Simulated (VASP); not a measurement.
# A VASP study of Cu2SO5 (Dolerophanite) (LDA): structure first, properties next, part 6 of 7

Aim: relax Cu2SO5 (Dolerophanite) with LDA, compute its properties on that cell and hold them against experiment. The start is a cell from a database of measured crystal structures.

VASP 6.6.1; LDA, no spin polarisation; plane waves and PAW (Cu, S, O).

Still holding for the runs below: This run has no spin polarisation, although Cu can carry a moment. The k-mesh is coarse for a metal.

So far. Step 5 (Band structure (LDA)): There is no gap at this level; the bands overlap by 0.02 eV. Step 6 (Density of states (LDA)): The finer mesh and the other smearing move the Fermi level by -0.03 eV from the 4×4×3 run, a small shift, which tests the Fermi level alone. Of the states within 0.3 eV of the Fermi level, the largest shares in the PAW spheres are Cu d 58 % and O p 28 %. The rest lies in smaller channels or between the spheres.

### 7. Field gradients at the nuclei (LDA)

Field gradients probe how far the charge around each nucleus departs from cubic symmetry; LASPH keeps the non-spherical terms inside the spheres.

The input, INCAR:

```
SYSTEM = Cu2SO5
PREC = Accurate
ENCUT = 520
EDIFF = 1E-07
NELM = 100
ISMEAR = 0
SIGMA = 0.05
LREAL = .FALSE.
ALGO = Normal
GGA = CA
NBANDS = 74
LASPH = .TRUE.
LORBIT = 11
LWAVE = .FALSE.
LCHARG = .FALSE.
KPAR = 4
NCORE = 2
LEFG = .TRUE.
```

The input, POSCAR:

```
Cu2SO5
1.0
    4.5749167425     -3.1025977223      0.0132551041
    4.5749167425      3.1025977223      0.0132551041
   -3.9719424419      0.0000000000      6.3550024937
Cu S O
4 2 10
Direct
    0.0000000000      0.5000000000      0.0000000000
    0.5000000000      0.0000000000      0.0000000000
    0.0792679157      0.0792679157      0.2220195862
    0.9207320843      0.9207320843      0.7779804138
    0.5902947758      0.5902947758      0.3101496745
    0.4097052242      0.4097052242      0.6898503255
    0.6871229209      0.6871229209      0.2072967426
    0.3128770791      0.3128770791      0.7927032574
    0.3018778217      0.3018778217      0.4610145635
    0.6981221783      0.6981221783      0.5389854365
    0.1495030885      0.1495030885      0.0185677684
    0.8504969115      0.8504969115      0.9814322316
    0.2810787942      0.6722956177      0.2492751110
    0.3277043823      0.7189212058      0.7507248890
    0.7189212058      0.3277043823      0.7507248890
    0.6722956177      0.2810787942      0.2492751110
```

The input, KPOINTS:

```
Automatic mesh
0
Gamma
4 4 3
0 0 0
```

Potentials, in the order of the species: Cu, S and O (LDA family, release 64).

On the command line:

```console
$ mpirun -np 8 vasp_std
```

Output:

```text
[... set-up lines as in an earlier step ...]
 entering main loop
       N       E                     dE             d eps       ncg     rms          rms(c)
DAV:   1     0.168582603217E+04    0.16858E+04   -0.51785E+04  2548   0.207E+03
DAV:   2     0.238729877981E+03   -0.14471E+04   -0.13213E+04  2716   0.569E+02
DAV:   3    -0.864045553656E+02   -0.32513E+03   -0.31055E+03  2936   0.275E+02
DAV:   4    -0.119732850613E+03   -0.33328E+02   -0.32647E+02  4016   0.947E+01
DAV:   5    -0.120576024901E+03   -0.84317E+00   -0.83436E+00  4104   0.195E+01    0.681E+01
DAV:   6    -0.116221660223E+03    0.43544E+01   -0.35842E+02  3888   0.209E+02    0.393E+01
DAV:   7    -0.108598567222E+03    0.76231E+01   -0.75984E+01  3384   0.231E+02    0.254E+01
DAV:   8    -0.100552489321E+03    0.80461E+01   -0.23077E+01  3488   0.142E+02    0.117E+01
DAV:   9    -0.102511125747E+03   -0.19586E+01   -0.18574E+01  4208   0.627E+01    0.140E+01
DAV:  10    -0.101008034242E+03    0.15031E+01   -0.95471E+00  3912   0.488E+01    0.677E+00
DAV:  11    -0.101170920217E+03   -0.16289E+00   -0.58945E+00  3920   0.338E+01    0.763E+00
DAV:  12    -0.100742277941E+03    0.42864E+00   -0.19029E+00  4184   0.174E+01    0.187E+00
DAV:  13    -0.100660575206E+03    0.81703E-01   -0.89238E-02  4304   0.515E+00    0.118E+00
DAV:  14    -0.100660965757E+03   -0.39055E-03   -0.13499E-01  4248   0.676E+00    0.879E-01
DAV:  15    -0.100653208652E+03    0.77571E-02   -0.37350E-02  4224   0.246E+00    0.802E-01
DAV:  16    -0.100650174426E+03    0.30342E-02   -0.20147E-02  4240   0.159E+00    0.349E-01
DAV:  17    -0.100648953461E+03    0.12210E-02   -0.15271E-02  4240   0.187E+00    0.484E-01
DAV:  18    -0.100648145935E+03    0.80753E-03   -0.59807E-03  3984   0.689E-01    0.142E-01
DAV:  19    -0.100647999054E+03    0.14688E-03   -0.24945E-04  4208   0.320E-01    0.157E-01
DAV:  20    -0.100647884238E+03    0.11482E-03   -0.25264E-04  4304   0.176E-01    0.739E-02
DAV:  21    -0.100647843616E+03    0.40622E-04   -0.62058E-05  4384   0.113E-01    0.333E-02
DAV:  22    -0.100647837235E+03    0.63809E-05   -0.13251E-05  4408   0.397E-02    0.187E-02
DAV:  23    -0.100647834487E+03    0.27479E-05   -0.11717E-05  4040   0.466E-02    0.324E-03
DAV:  24    -0.100647834367E+03    0.11988E-06   -0.19731E-06  3304   0.127E-02    0.149E-03
DAV:  25    -0.100647834398E+03   -0.30721E-07   -0.28737E-07  1976   0.648E-03
ion   1
     0.0000000   -20.0201595    12.7011079     6.7313400   -15.6115015     6.8182449
     0.0000464   -20.0201592    12.7011077     6.7313399   -15.6115013     6.8182448
     0.0000639   -20.0201589    12.7011076     6.7313398   -15.6115011     6.8182447
     0.0000880   -20.0201584    12.7011073     6.7313396   -15.6115008     6.8182446
     0.0001211   -20.0201575    12.7011068     6.7313392   -15.6115001     6.8182442

     0.0000000   -26.7077843    33.2741688    12.7783019   -29.7488047     8.1837968
     0.0000464   -26.7106373    33.2756587    12.7791303   -29.7510189     8.1847527
     0.0000639   -26.7123092    33.2765518    12.7795964   -29.7523663     8.1853049
     0.0000880   -26.7150618    33.2780341    12.7803523   -29.7546142     8.1862095
     0.0001211   -26.7195712    33.2804823    12.7815714   -29.7583462     8.1876835

ion   2
     0.0000000    20.0201595   -12.7011079     6.7313400   -15.6115015     6.8182449
     0.0000464    20.0201592   -12.7011077     6.7313399   -15.6115013     6.8182448
     0.0000639    20.0201589   -12.7011076     6.7313398   -15.6115011     6.8182447
     0.0000880    20.0201584   -12.7011073     6.7313396   -15.6115008     6.8182446
     0.0001211    20.0201575   -12.7011068     6.7313392   -15.6115001     6.8182442

     0.0000000    26.7077843   -33.2741688    12.7783019   -29.7488047     8.1837968
     0.0000464    26.7106373   -33.2756587    12.7791303   -29.7510189     8.1847527
     0.0000639    26.7123092   -33.2765518    12.7795964   -29.7523663     8.1853049
     0.0000880    26.7150618   -33.2780341    12.7803523   -29.7546142     8.1862095
     0.0001211    26.7195712   -33.2804823    12.7815714   -29.7583462     8.1876835

ion   3
     0.0000000    -0.0000000    -0.0000000   -12.4686570   -11.2814688   -12.4272059
     0.0000464    -0.0000000    -0.0000000   -12.4686568   -11.2814687   -12.4272058
     0.0000639    -0.0000000    -0.0000000   -12.4686566   -11.2814685   -12.4272056
     0.0000880    -0.0000000    -0.0000000   -12.4686563   -11.2814683   -12.4272053
     0.0001211    -0.0000000    -0.0000000   -12.4686558   -11.2814677   -12.4272048

     0.0000000    -0.0000000    -0.0000000   -25.0332961   -21.4839482   -32.6206623
     0.0000464    -0.0000000    -0.0000000   -25.0348709   -21.4853922   -32.6220809
     0.0000639    -0.0000000    -0.0000000   -25.0358075   -21.4862518   -32.6229309
     0.0000880    -0.0000000    -0.0000000   -25.0373578   -21.4876751   -32.6243414
     0.0001211    -0.0000000    -0.0000000   -25.0399112   -21.4900201   -32.6266705

ion   4
     0.0000000    -0.0000000    -0.0000000   -12.4686570   -11.2814688   -12.4272059
     0.0000464    -0.0000000    -0.0000000   -12.4686568   -11.2814687   -12.4272058
     0.0000639    -0.0000000    -0.0000000   -12.4686566   -11.2814685   -12.4272056
     0.0000880    -0.0000000    -0.0000000   -12.4686563   -11.2814683   -12.4272053
     0.0001211    -0.0000000    -0.0000000   -12.4686558   -11.2814677   -12.4272048

     0.0000000    -0.0000000    -0.0000000   -25.0332961   -21.4839482   -32.6206623
     0.0000464    -0.0000000    -0.0000000   -25.0348709   -21.4853922   -32.6220809
     0.0000639    -0.0000000    -0.0000000   -25.0358075   -21.4862518   -32.6229309
     0.0000880    -0.0000000    -0.0000000   -25.0373578   -21.4876751   -32.6243414
     0.0001211    -0.0000000    -0.0000000   -25.0399112   -21.4900201   -32.6266705

ion   5
     0.0000000    -0.0000000     0.0000000     1.1268172    -1.9838059     2.1152470
     0.0000369    -0.0000000     0.0000000     1.1268172    -1.9838058     2.1152470
     0.0000508    -0.0000000     0.0000000     1.1268172    -1.9838058     2.1152470
     0.0000700    -0.0000000     0.0000000     1.1268172    -1.9838058     2.1152470
     0.0000964    -0.0000000     0.0000000     1.1268172    -1.9838058     2.1152470

     0.0000000    -0.0000000     0.0000000     6.0991501   -10.5815517    16.6059314
     0.0000369    -0.0000000     0.0000000     6.0991356   -10.5815266    16.6058882
     0.0000508    -0.0000000     0.0000000     6.0991268   -10.5815113    16.6058619
     0.0000700    -0.0000000     0.0000000     6.0991122   -10.5814859    16.6058183
     0.0000964    -0.0000000     0.0000000     6.0990881   -10.5814441    16.6057464

ion   6
[...]
0.0000000    -0.0000000     0.0000000    18.4354494    65.0959444   -51.2671660
     0.0000293    -0.0000000     0.0000000    18.4354444    65.0959271   -51.2671521
     0.0000403    -0.0000000     0.0000000    18.4354412    65.0959154   -51.2671428
     0.0000555    -0.0000000     0.0000000    18.4354356    65.0958956   -51.2671269
     0.0000765    -0.0000000     0.0000000    18.4354261    65.0958623   -51.2671002

ion   8
     0.0000000    -0.0000000     0.0000000     5.2970294    18.6267328   -14.0995141
     0.0000293    -0.0000000     0.0000000     5.2970294    18.6267326   -14.0995139
     0.0000403    -0.0000000     0.0000000     5.2970293    18.6267325   -14.0995138
     0.0000555    -0.0000000     0.0000000     5.2970292    18.6267322   -14.0995136
     0.0000765    -0.0000000     0.0000000     5.2970291    18.6267317   -14.0995132

     0.0000000    -0.0000000     0.0000000    18.4354494    65.0959444   -51.2671660
     0.0000293    -0.0000000     0.0000000    18.4354444    65.0959271   -51.2671521
     0.0000403    -0.0000000     0.0000000    18.4354412    65.0959154   -51.2671428
     0.0000555    -0.0000000     0.0000000    18.4354356    65.0958956   -51.2671269
     0.0000765    -0.0000000     0.0000000    18.4354261    65.0958623   -51.2671002

ion   9
     0.0000000     0.0000000     0.0000000   -26.6597121    -9.2195531     0.5915038
     0.0000293     0.0000000     0.0000000   -26.6597119    -9.2195530     0.5915038
     0.0000403     0.0000000     0.0000000   -26.6597117    -9.2195529     0.5915038
     0.0000555     0.0000000     0.0000000   -26.6597113    -9.2195528     0.5915038
     0.0000765     0.0000000     0.0000000   -26.6597105    -9.2195525     0.5915038

     0.0000000     0.0000000     0.0000000   -93.5902575   -30.6129540     0.7650062
     0.0000293     0.0000000     0.0000000   -93.5902325   -30.6129460     0.7650061
     0.0000403     0.0000000     0.0000000   -93.5902157   -30.6129406     0.7650061
     0.0000555     0.0000000     0.0000000   -93.5901871   -30.6129315     0.7650060
     0.0000765     0.0000000     0.0000000   -93.5901391   -30.6129161     0.7650059

ion  10
     0.0000000     0.0000000     0.0000000   -26.6597121    -9.2195531     0.5915038
     0.0000293     0.0000000     0.0000000   -26.6597119    -9.2195530     0.5915038
     0.0000403     0.0000000     0.0000000   -26.6597117    -9.2195529     0.5915038
     0.0000555     0.0000000     0.0000000   -26.6597113    -9.2195528     0.5915038
     0.0000765     0.0000000     0.0000000   -26.6597105    -9.2195525     0.5915038

     0.0000000     0.0000000     0.0000000   -93.5902575   -30.6129540     0.7650062
     0.0000293     0.0000000     0.0000000   -93.5902325   -30.6129460     0.7650061
     0.0000403     0.0000000     0.0000000   -93.5902157   -30.6129406     0.7650061
     0.0000555     0.0000000     0.0000000   -93.5901871   -30.6129315     0.7650060
     0.0000765     0.0000000     0.0000000   -93.5901391   -30.6129161     0.7650059

ion  11
     0.0000000     0.0000000     0.0000000    12.5178949    -1.7134830    -0.5189620
     0.0000293     0.0000000     0.0000000    12.5178948    -1.7134830    -0.5189620
     0.0000403     0.0000000     0.0000000    12.5178947    -1.7134830    -0.5189620
     0.0000555     0.0000000     0.0000000    12.5178946    -1.7134829    -0.5189620
     0.0000765     0.0000000     0.0000000    12.5178942    -1.7134829    -0.5189620

     0.0000000     0.0000000     0.0000000    38.2313296    -4.7785862    -0.9370216
     0.0000293     0.0000000     0.0000000    38.2313200    -4.7785851    -0.9370215
     0.0000403     0.0000000     0.0000000    38.2313135    -4.7785843    -0.9370214
     0.0000555     0.0000000     0.0000000    38.2313026    -4.7785830    -0.9370212
     0.0000765     0.0000000     0.0000000    38.2312841    -4.7785808    -0.9370209

ion  12
     0.0000000     0.0000000     0.0000000    12.5178949    -1.7134830    -0.5189620
     0.0000293     0.0000000     0.0000000    12.5178948    -1.7134830    -0.5189620
     0.0000403     0.0000000     0.0000000    12.5178947    -1.7134830    -0.5189620
     0.0000555     0.0000000     0.0000000    12.5178946    -1.7134829    -0.5189620
     0.0000765     0.0000000     0.0000000    12.5178942    -1.7134829    -0.5189620

     0.0000000     0.0000000     0.0000000    38.2313296    -4.7785862    -0.9370216
     0.0000293     0.0000000     0.0000000    38.2313200    -4.7785851    -0.9370215
     0.0000403     0.0000000     0.0000000    38.2313135    -4.7785843    -0.9370214
     0.0000555     0.0000000     0.0000000    38.2313026    -4.7785830    -0.9370212
     0.0000765     0.0000000     0.0000000    38.2312841    -4.7785808    -0.9370209

ion  13
     0.0000000    16.5963050     7.7022276     8.8609905   -19.2067106    11.3317302
     0.0000293    16.5963048     7.7022276     8.8609904   -19.2067104    11.3317301
     0.0000403    16.5963047     7.7022275     8.8609904   -19.2067103    11.3317300
     0.0000555    16.5963045     7.7022274     8.8609902   -19.2067100    11.3317299
     0.0000765    16.5963040     7.7022272     8.8609900   -19.2067095    11.3317296

     0.0000000    57.6602142    27.5853054    30.7441537   -61.1086159    37.4512997
     0.0000293    57.6601988    27.5852979    30.7441456   -61.1086002    37.4512899
     0.0000403    57.6601886    27.5852929    30.7441401   -61.1085898    37.4512834
     0.0000555    57.6601710    27.5852845    30.7441307   -61.1085719    37.4512722
     0.0000765    57.6601416    27.5852702    30.7441150   -61.1085418    37.4512535

ion  14
     0.0000000   -16.5963050    -7.7022276     8.8609905   -19.2067106    11.3317302
     0.0000293   -16.5963048    -7.7022276     8.8609904   -19.2067104    11.3317301
     0.0000403   -16.5963047    -7.7022275     8.8609904   -19.2067103    11.3317300
     0.0000555   -16.5963045    -7.7022274     8.8609902   -19.2067100    11.3317299
     0.0000765   -16.5963040    -7.7022272     8.8609900   -19.2067095    11.3317296

     0.0000000   -57.6602142   -27.5853054    30.7441537   -61.1086159    37.4512997
     0.0000293   -57.6601988   -27.5852979    30.7441456   -61.1086002    37.4512899
     0.0000403   -57.6601886   -27.5852929    30.7441401   -61.1085898    37.4512834
     0.0000555   -57.6601710   -27.5852845    30.7441307   -61.1085719    37.4512722
     0.0000765   -57.6601416   -27.5852702    30.7441150   -61.1085418    37.4512535

ion  15
     0.0000000    16.5963050     7.7022276     8.8609905   -19.2067106    11.3317302
     0.0000293    16.5963048     7.7022276     8.8609904   -19.2067104    11.3317301
     0.0000403    16.5963047     7.7022275     8.8609904   -19.2067103    11.3317300
     0.0000555    16.5963045     7.7022274     8.8609902   -19.2067100    11.3317299
     0.0000765    16.5963040     7.7022272     8.8609900   -19.2067095    11.3317296

     0.0000000    57.6602142    27.5853054    30.7441537   -61.1086159    37.4512997
     0.0000293    57.6601988    27.5852979    30.7441456   -61.1086002    37.4512899
     0.0000403    57.6601886    27.5852929    30.7441401   -61.1085898    37.4512834
     0.0000555    57.6601710    27.5852845    30.7441307   -61.1085719    37.4512722
     0.0000765    57.6601416    27.5852702    30.7441150   -61.1085418    37.4512535

ion  16
     0.0000000   -16.5963050    -7.7022276     8.8609905   -19.2067106    11.3317302
     0.0000293   -16.5963048    -7.7022276     8.8609904   -19.2067104    11.3317301
     0.0000403   -16.5963047    -7.7022275     8.8609904   -19.2067103    11.3317300
     0.0000555   -16.5963045    -7.7022274     8.8609902   -19.2067100    11.3317299
     0.0000765   -16.5963040    -7.7022272     8.8609900   -19.2067095    11.3317296

     0.0000000   -57.6602142   -27.5853054    30.7441537   -61.1086159    37.4512997
     0.0000293   -57.6601988   -27.5852979    30.7441456   -61.1086002    37.4512899
     0.0000403   -57.6601886   -27.5852929    30.7441401   -61.1085898    37.4512834
     0.0000555   -57.6601710   -27.5852845    30.7441307   -61.1085719    37.4512722
     0.0000765   -57.6601416   -27.5852702    30.7441150   -61.1085418    37.4512535

   1 F= -.10064783E+03 E0= -.10064393E+03  d E =-.781764E-02
```

Elapsed: 57 s, on 8 MPI ranks of Intel Xeon 6975P-C (Granite Rapids), shared host; peak memory 1.9 GiB.

Parts of OUTCAR (step 7):

```text
   NELECT =     116.0000    total number of electrons

 E-fermi :   3.5402

 k-point     1 :       0.0000    0.0000    0.0000
  band No.  band energies     occupation
    ...
     54       2.4731      2.00000
     55       2.4742      2.00000
     56       2.5833      2.00000
     57       3.1295      2.00000
     58       3.2151      2.00000
     59       3.6581      0.00085
     60       3.9619      0.00000
     61       6.8229      0.00000
     62       9.2926      0.00000
     63       9.4216      0.00000
    ...

  Total       -0.0141086     -0.0075234     -0.0257633      0.0000000      0.0000000     -0.0508536
  in kB       -0.1250705     -0.0666935     -0.2283876      0.0000000      0.0000000     -0.4508088
  external PRESSURE =      -0.1400506 kB  Pullay stress =       0.0000000 kB

 POSITION                                       TOTAL-FORCE (eV/Angst)
 -----------------------------------------------------------------------------------
      2.28746      1.55130      0.00663         0.000000     -0.000000     -0.000000
      2.28746     -1.55130      0.00663        -0.000000     -0.000000     -0.000000
     -0.15656      0.00000      1.41304        -0.007160     -0.000000      0.001091
      5.33445      0.00000      4.96848         0.007160     -0.000000     -0.001091
      4.16920      0.00000      1.98665        -0.007643     -0.000000      0.000155
      1.00869      0.00000      4.39486         0.007643     -0.000000     -0.000155
      5.46369      0.00000      1.33559        -0.005514     -0.000000     -0.008101
     -0.28580      0.00000      5.04593         0.005514     -0.000000      0.008101
      0.93101      0.00000      2.93775        -0.002346     -0.000000      0.008919
      4.24688      0.00000      3.44376         0.002346     -0.000000     -0.008919
      1.29418      0.00000      0.12196         0.003575     -0.000000      0.006594
      3.88371      0.00000      6.25955        -0.003575     -0.000000     -0.006594
      3.37150      1.21379      1.59678         0.008244     -0.004041      0.001089
      1.80639      1.21379      4.78473        -0.008244     -0.004041     -0.001089
      1.80639     -1.21379      4.78473        -0.008244      0.004041     -0.001089
      3.37150     -1.21379      1.59678         0.008244      0.004041      0.001089
 -----------------------------------------------------------------------------------
    total drift:                                0.000000      0.000000     -0.000000

  FREE ENERGIE OF THE ION-ELECTRON SYSTEM (eV)
  ---------------------------------------------------
  free  energy   TOTEN  =      -100.6478343981 eV

  energy  without entropy=     -100.6400167605  energy(sigma->0) =     -100.64392558

 Electric field gradients after diagonalization (V/A^2)
 (convention: |V_zz| > |V_xx| > |V_yy|)
----------------------------------------------------------------------
 ion       V_xx      V_yy      V_zz     asymmetry (V_yy - V_xx)/ V_zz
----------------------------------------------------------------------
   1      44.838    25.400   -70.238       0.277
   2      44.838    25.400   -70.238       0.277
   3      51.798     0.955   -52.753       0.964
   4      51.798     0.955   -52.753       0.964
   5      22.393     0.288   -22.681       0.975
   6      22.393     0.288   -22.681       0.975
   7     -69.323   -51.379   120.702       0.149
   8     -69.323   -51.379   120.702       0.149
   9     -72.060   -65.506   137.566       0.048
  10     -72.060   -65.506   137.566       0.048
  11      25.508    23.729   -49.237       0.036
  12      25.508    23.729   -49.237       0.036
  13    -105.669   -22.834   128.503       0.645
  14    -105.669   -22.834   128.503       0.645
  15    -105.669   -22.834   128.503       0.645
  16    -105.669   -22.834   128.503       0.645
----------------------------------------------------------------------

[... 9 parts as in an earlier step ...]

[... 8 further parts left out ...]
```

Numbers from this step:

* SCF cycles: 25
* bands: 74
* irreducible k-points: 17
* free energy (TOTEN): -100.6478 eV
* Fermi energy: 3.540 eV
* pressure: -0.01401 GPa

Electric field gradients, by row:

| atom | Vxx (V/Å²) | Vyy (V/Å²) | Vzz (V/Å²) | asymmetry |
| --- | --- | --- | --- | --- |
| Cu1 | 44.84 | 25.4 | -70.24 | 0.277 |
| Cu2 | 44.84 | 25.4 | -70.24 | 0.277 |
| Cu3 | 51.8 | 0.955 | -52.75 | 0.964 |
| Cu4 | 51.8 | 0.955 | -52.75 | 0.964 |
| S5 | 22.39 | 0.288 | -22.68 | 0.975 |
| S6 | 22.39 | 0.288 | -22.68 | 0.975 |
| O7 | -69.32 | -51.38 | 120.7 | 0.149 |
| O8 | -69.32 | -51.38 | 120.7 | 0.149 |
| O9 | -72.06 | -65.51 | 137.6 | 0.048 |
| O10 | -72.06 | -65.51 | 137.6 | 0.048 |
| O11 | 25.51 | 23.73 | -49.24 | 0.036 |
| O12 | 25.51 | 23.73 | -49.24 | 0.036 |
| O13 | -105.7 | -22.83 | 128.5 | 0.645 |
| O14 | -105.7 | -22.83 | 128.5 | 0.645 |
| O15 | -105.7 | -22.83 | 128.5 | 0.645 |
| O16 | -105.7 | -22.83 | 128.5 | 0.645 |

The largest gradient, 137.57 V/Å², sits on O9 and like sites; times the quadrupole moment of a nucleus that has one, it gives the coupling that NMR and NQR see.

(Part 6 of 7 ends here.)

[Lines on the potential files, build, host, timing and source positions are cut from VASP's logs without a mark.]

[Logs are printed without paths, hosts, clocks, repeated set-up lines and the standing remarks that a program may print on its own settings, such as how far it seeks lower states.]

[Hosts, paths, dates, database ids (printed as entryN), source tags and the programs' standing remarks are cut or masked in the printed files.]

[A measured line is paired with the nearest computed mode of its activity, which favours agreement.]

[In band tables of VASP the shares of atoms and orbitals are scaled to a sum of 1 inside the atoms' spheres.]
